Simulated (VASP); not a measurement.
Input of a VASP 6.6.1 run:

The input INCAR:

```
SYSTEM = LuSb
PREC = Accurate
ENCUT = 520
EDIFF = 1E-7
ISMEAR = -1
SIGMA = 0.1
LREAL = .FALSE.
LASPH = .TRUE.
NELM = 60
ALGO = Normal
ISIF = 2
LWAVE = .FALSE.
LCHARG = .FALSE.
GGA = PS
NBANDS = 22
```

Contents of KPOINTS:

```
regular mesh
0
G
  8 8 8
  0 0 0
```

The input POSCAR:

```
LuSb
1.0
    0.0000000000      2.9772864274      2.9772864274
    2.9772864274      0.0000000000      2.9772864274
    2.9772864274      2.9772864274      0.0000000000
Lu Sb
1 1
Direct
    0.0000000000      0.0000000000      0.0000000000
    0.5000000000      0.5000000000      0.5000000000
```

Potentials or basis: VASP PAW PBE potentials, release 64 (Lu, Sb).

Launch:

```sh
$ cat potpaw_PBE.64/Lu/POTCAR potpaw_PBE.64/Sb/POTCAR > POTCAR
$ mpirun -np 1 vasp_std > vasp.out
```

Predict the band gap on the k mesh.

zero (bands 15 and 16 overlap by 1.66 eV).

Predict the pressure.

1.7 GPa.

Caveat: the PAW data sets were made with another functional, which shifts forces and pressure a little; spin-orbit coupling is left out, which moves the levels of the heavy elements.

The PBEsol single point behind this (2 atoms in its input) took 13 s (wall time) on one MPI rank of Intel Xeon 6975P-C (Granite Rapids). The host was shared, so the time is rough.
